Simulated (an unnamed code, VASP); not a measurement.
# TiO2 in two plane-wave programs, part 2 of 2

Aim: how closely do two programs agree when they are given the same cell, functional and k mesh? The cell is taken from a series of runs on this material, whose earlier steps may have relaxed, scaled, displaced or heated it; both programs get it as it stands.

VASP 6.6.1 and the unnamed code.

So far. Step 3 (VASP: single point, LDA, pair 1): The run ends at a pressure of -10.06 GPa, with forces up to 0.047 eV/Å.

**5. The unnamed code: single point, LDA, pair 2**

Level of this step: the unnamed code beside VASP: Kohn-Sham DFT, plane waves, LDA (unnamed code).

With cell and atoms fixed, the geometry can't cause a difference; cores, projectors, grids and the points listed under the comparison can. The cell compared in this pair holds 134.59 Å³, against 124.40 Å³ for the pair before.

The cell is taken from a series of runs on this material, whose earlier steps may have relaxed, scaled, displaced or heated it; both programs get it as it stands.

The input, input.yaml:

```yaml
crystal:
  lattice:
    - [4.6817100365, 0.0, 0.0]
    - [0.0, 5.6852080232, 0.0]
    - [0.0, 0.0, 5.0564727658]
  atoms:
    - { symbol: Ti, position: [0.5, 0.6796976742, 0.75] }
    - { symbol: Ti, position: [0.0, 0.8203023258, 0.25] }
    - { symbol: Ti, position: [0.5, 0.3203023258, 0.25] }
    - { symbol: Ti, position: [0.0, 0.1796976742, 0.75] }
    - { symbol: O, position: [0.7256580877, 0.6292590139, 0.0816605132] }
    - { symbol: O, position: [0.2256580877, 0.8707409861, 0.9183394868] }
    - { symbol: O, position: [0.7743419123, 0.8707409861, 0.5816605132] }
    - { symbol: O, position: [0.2743419123, 0.6292590139, 0.4183394868] }
    - { symbol: O, position: [0.7256580877, 0.3707409861, 0.5816605132] }
    - { symbol: O, position: [0.2256580877, 0.1292590139, 0.4183394868] }
    - { symbol: O, position: [0.7743419123, 0.1292590139, 0.0816605132] }
    - { symbol: O, position: [0.2743419123, 0.3707409861, 0.9183394868] }
kpoints:
  mp_grid: { grid: [6, 4, 6] }
  band_path:
    path:
      - [0.0, 0.0, 0.0]
      - [0.5, 0.0, 0.0]
      - [0.5, 0.5, 0.0]
      - [0.0, 0.5, 0.0]
      - [0.0, 0.0, 0.5]
      - [0.5, 0.0, 0.5]
      - [0.5, 0.5, 0.5]
      - [0.0, 0.5, 0.5]
    npoints: 1
hamiltonian:
  xc: lda
  pseudopotentials: { kind: paw, paw: { folder: soft_1 }, xc_functional: pbe }
scf:
  occupations: { method: fermi_dirac, width: 0.02 }
  n_extra_bands: 8
output:
  eigenvalues: true
  forces: true
  stress: true
  write_density: true
  write_potential: true
  elf: true
  volumetric_format: npy
```

Launch:

```sh
$ dft run input.yaml --threads 2 --pin off --max-ram 92160MiB --backend cuda --events-out ev --progress --plain --runs-dir out --devices 1 --max-vram 13GiB
```

Numbers of over 12 decimals in the logs are rounded to 6 here.

Log:

```text
[...]
GPUs: using 1 of 1 available (devices: 1).
[...]
GPU FFT provider: cuFFT
GPU libraries: cuBLAS 13.8.2, cuFFT 12.4.0, cuSOLVER 12.3.4
Crystal: 12 atoms, lattice volume = 134.586 Å³
Basis set: ecut = 420 eV, 2641 PW (Γ)
Bands: 56, of which v1, the nominal top of the filled ones, is band 48 counted from 1 (47 counted from 0)
Symmetry: 8 space group operations
[...]
k-point 0: bands = [... 44 lower, 6.6783, 6.8529, 7.2002, 7.3510, 9.6747, 9.6783, 9.8250, 9.8342, ... 4 higher]
  k-point 1: bands = [... 44 lower, 6.4841, 6.8392, 7.1758, 7.2464, 9.7493, 9.7559, 9.7639, 9.9012, ... 4 higher]
  k-point 2: bands = [... 44 lower, 6.6488, 6.9679, 7.0650, 7.0906, 9.6395, 9.7827, 9.9258, 9.9419, ... 4 higher]
  k-point 47: bands = [... 44 lower, 6.4394, 6.4394, 6.4394, 6.4394, 10.1178, 10.1178, 10.1178, 10.1178, ... 4 higher]
[key lines of the parts left out:]
SCF converged after 8 iterations
Free energy (F): -14259.649171 eV
Fermi energy:    8.465242 eV
P = ⅓ Tr σ = -22.8690 GPa (-228.690 kbar)
```

The job ended after 7.5 s (1 × NVIDIA H100 80GB HBM3 (shared by up to 6 runs) with 2 threads of AMD EPYC 7R13 (Zen 3), shared host; peak memory 1 GiB).

**6. VASP: single point, LDA, pair 2**

The same cell, functional (in two slightly different forms), mesh and smearing now go to VASP, with its own data sets.

The input, INCAR:

```
SYSTEM = TiO2
PREC = Accurate
ENCUT = 600
EDIFF = 1E-06
NELM = 120
ISMEAR = -1
SIGMA = 0.02
LREAL = .FALSE.
ALGO = Normal
GGA = PW92
NBANDS = 60
LASPH = .TRUE.
LORBIT = 11
LWAVE = .FALSE.
LCHARG = .FALSE.
ISIF = 2
GGA_COMPAT = .FALSE.
EFERMI = MIDGAP
KPAR = 2
```

The input, POSCAR:

```
TiO2
1.0
    4.6817100365      0.0000000000      0.0000000000
    0.0000000000      5.6852080232      0.0000000000
    0.0000000000      0.0000000000      5.0564727658
Ti O
4 8
Direct
    0.5000000000      0.6796976742      0.7500000000
    1.0000000000      0.8203023258      0.2500000000
    0.5000000000      0.3203023258      0.2500000000
    1.0000000000      0.1796976742      0.7500000000
    0.7256580877      0.6292590139      0.0816605132
    0.2256580877      0.8707409861      0.9183394868
    0.7743419123      0.8707409861      0.5816605132
    0.2743419123      0.6292590139      0.4183394868
    0.7256580877      0.3707409861      0.5816605132
    0.2256580877      0.1292590139      0.4183394868
    0.7743419123      0.1292590139      0.0816605132
    0.2743419123      0.3707409861      0.9183394868
```

The input, KPOINTS:

```
Automatic mesh
0
Gamma
6 4 6
0 0 0
```

PAW data sets: Ti_sv and O (LDA family, release 64).

Launch:

```sh
$ mpirun -np 2 vasp_std
```

Log:

```text
[banner, memory and clock lines left out]
running    2 mpi-ranks, on    1 nodes
[...]
[... a notice as in an earlier step ...]

 LDA part: xc-table for (Slater(with rela. corr.)+PW92), standard interpolation
 POSCAR, INCAR and KPOINTS ok, starting setup
[...]
entering main loop
       N       E                     dE             d eps       ncg     rms          rms(c)
DAV:   1     0.156088798489E+04    0.15609E+04   -0.51674E+04  5760   0.206E+03
DAV:   2     0.180138295204E+03   -0.13807E+04   -0.13129E+04  5788   0.619E+02
DAV:   3    -0.127478293845E+03   -0.30762E+03   -0.29737E+03  7328   0.246E+02
DAV:   4    -0.150107067830E+03   -0.22629E+02   -0.22560E+02  8320   0.736E+01
[...]
DAV:  13    -0.116491482211E+03   -0.66657E-05   -0.90525E-05  7768   0.557E-02    0.162E-02
DAV:  14    -0.116491481136E+03    0.10747E-05   -0.14013E-05  7484   0.231E-02    0.691E-03
DAV:  15    -0.116491480440E+03    0.69557E-06   -0.59951E-06  6216   0.195E-02
   1 F= -.11649148E+03 E0= -.11649148E+03  d E =0.000000E+00
```

From OUTCAR (step 6):

```text
  Total      -18.9889675    -16.6740849    -20.5511216      0.0000000      0.0000000      0.0000000
  in kB     -226.0546207   -198.4970450   -244.6513224      0.0000000      0.0000000      0.0000000
  external PRESSURE =    -223.0676627 kB  Pullay stress =       0.0000000 kB

 POSITION                                       TOTAL-FORCE (eV/Angst)
 -----------------------------------------------------------------------------------
      2.34086      3.86422      3.79235         0.000000     -0.069558      0.000000
      0.00000      4.66359      1.26412         0.000000      0.069558      0.000000
      2.34086      1.82099      1.26412         0.000000      0.069558     -0.000000
      0.00000      1.02162      3.79235         0.000000     -0.069558      0.000000
      3.39732      3.57747      0.41291        -0.030083     -0.041485     -0.008370
      1.05647      4.95034      4.64356        -0.030083      0.041485      0.008370
      3.62524      4.95034      2.94115         0.030083      0.041485     -0.008370
      1.28439      3.57747      2.11532         0.030083     -0.041485      0.008370
      3.39732      2.10774      2.94115        -0.030083      0.041485     -0.008370
      1.05647      0.73486      2.11532        -0.030083     -0.041485      0.008370
      3.62524      0.73486      0.41291         0.030083     -0.041485     -0.008370
      1.28439      2.10774      4.64356         0.030083      0.041485      0.008370
 -----------------------------------------------------------------------------------
    total drift:                                0.000000     -0.000000     -0.000000

  FREE ENERGIE OF THE ION-ELECTRON SYSTEM (eV)
  ---------------------------------------------------
  free  energy   TOTEN  =      -116.4914804402 eV

  energy  without entropy=     -116.4914804402  energy(sigma->0) =     -116.49148044

[... 1 part as in an earlier step ...]

[... 2 further parts left out ...]
[key lines of the parts left out:]
E-fermi :   4.6354
```

The run ends at a pressure of -22.31 GPa, with forces up to 0.070 eV/Å.

**7. Differences**

Both answers:

```csv
quantity,unnamed code,VASP,difference
pressure (GPa),-22.87,-22.31,-0.56
gap on the k mesh (eV),2.264,2.243,+0.022
```

Forces on 7 of the 12 atoms, those with the largest forces and the largest differences (eV/Å; atoms numbered as in POSCAR):

```csv
atom,"unnamed code x, y, z","VASP x, y, z"
Ti1,"0.000, -0.001, 0.000","0.000, -0.070, 0.000"
Ti2,"0.000, 0.001, 0.000","0.000, 0.070, 0.000"
Ti3,"0.000, 0.001, 0.000","0.000, 0.070, 0.000"
Ti4,"0.000, -0.001, 0.000","0.000, -0.070, 0.000"
O5,"0.000, 0.000, 0.000","-0.030, -0.041, -0.008"
O6,"0.000, 0.000, 0.000","-0.030, 0.041, 0.008"
O7,"0.000, 0.000, 0.000","0.030, 0.041, -0.008"
```

The forces differ by 33 meV/Å r.m.s., where the r.m.s. force is 0.001 eV/Å in the unnamed code and 0.034 eV/Å in VASP: the atoms lie near their places of rest in the unnamed code, so a percentage would say little (all taken over all components). A gap on the mesh is an upper bound, since the band edges may lie between its points.

**8. Results**

| Item | Value |
| --- | --- |
| r.m.s. force difference (single point, LDA, pair 1) | 26 meV/Å |
| difference in pressure (single point, LDA, pair 1) | -0.65 GPa |
| r.m.s. force difference (single point, LDA, pair 2) | 33 meV/Å |
| difference in pressure (single point, LDA, pair 2) | -0.56 GPa |

What this shows: The r.m.s. force difference is 33 meV/Å (single point, LDA, pair 2), beyond the 12 meV/Å picked in this series as the mark of a large difference. What causes the difference of the single point, LDA, pair 1 pair stays open here. What causes the difference of the single point, LDA, pair 2 pair stays open here. 2 further pairs of this series are not shown here. Such differences can come from data sets, numerical settings and the points named under the comparisons, not from the functional's error against experiment.

[Lines on the potential files, build, host, timing and source positions are cut from VASP's logs without a mark.]

[Logs are printed without paths, hosts, clocks, repeated set-up lines and the standing remarks that a program may print on its own settings, such as how far it seeks lower states.]

[Hosts, paths, dates, database ids (printed as entryN), source tags and the programs' standing remarks are cut or masked in the printed files.]

[VASP runs that did not converge can be left out without a line of their own.]
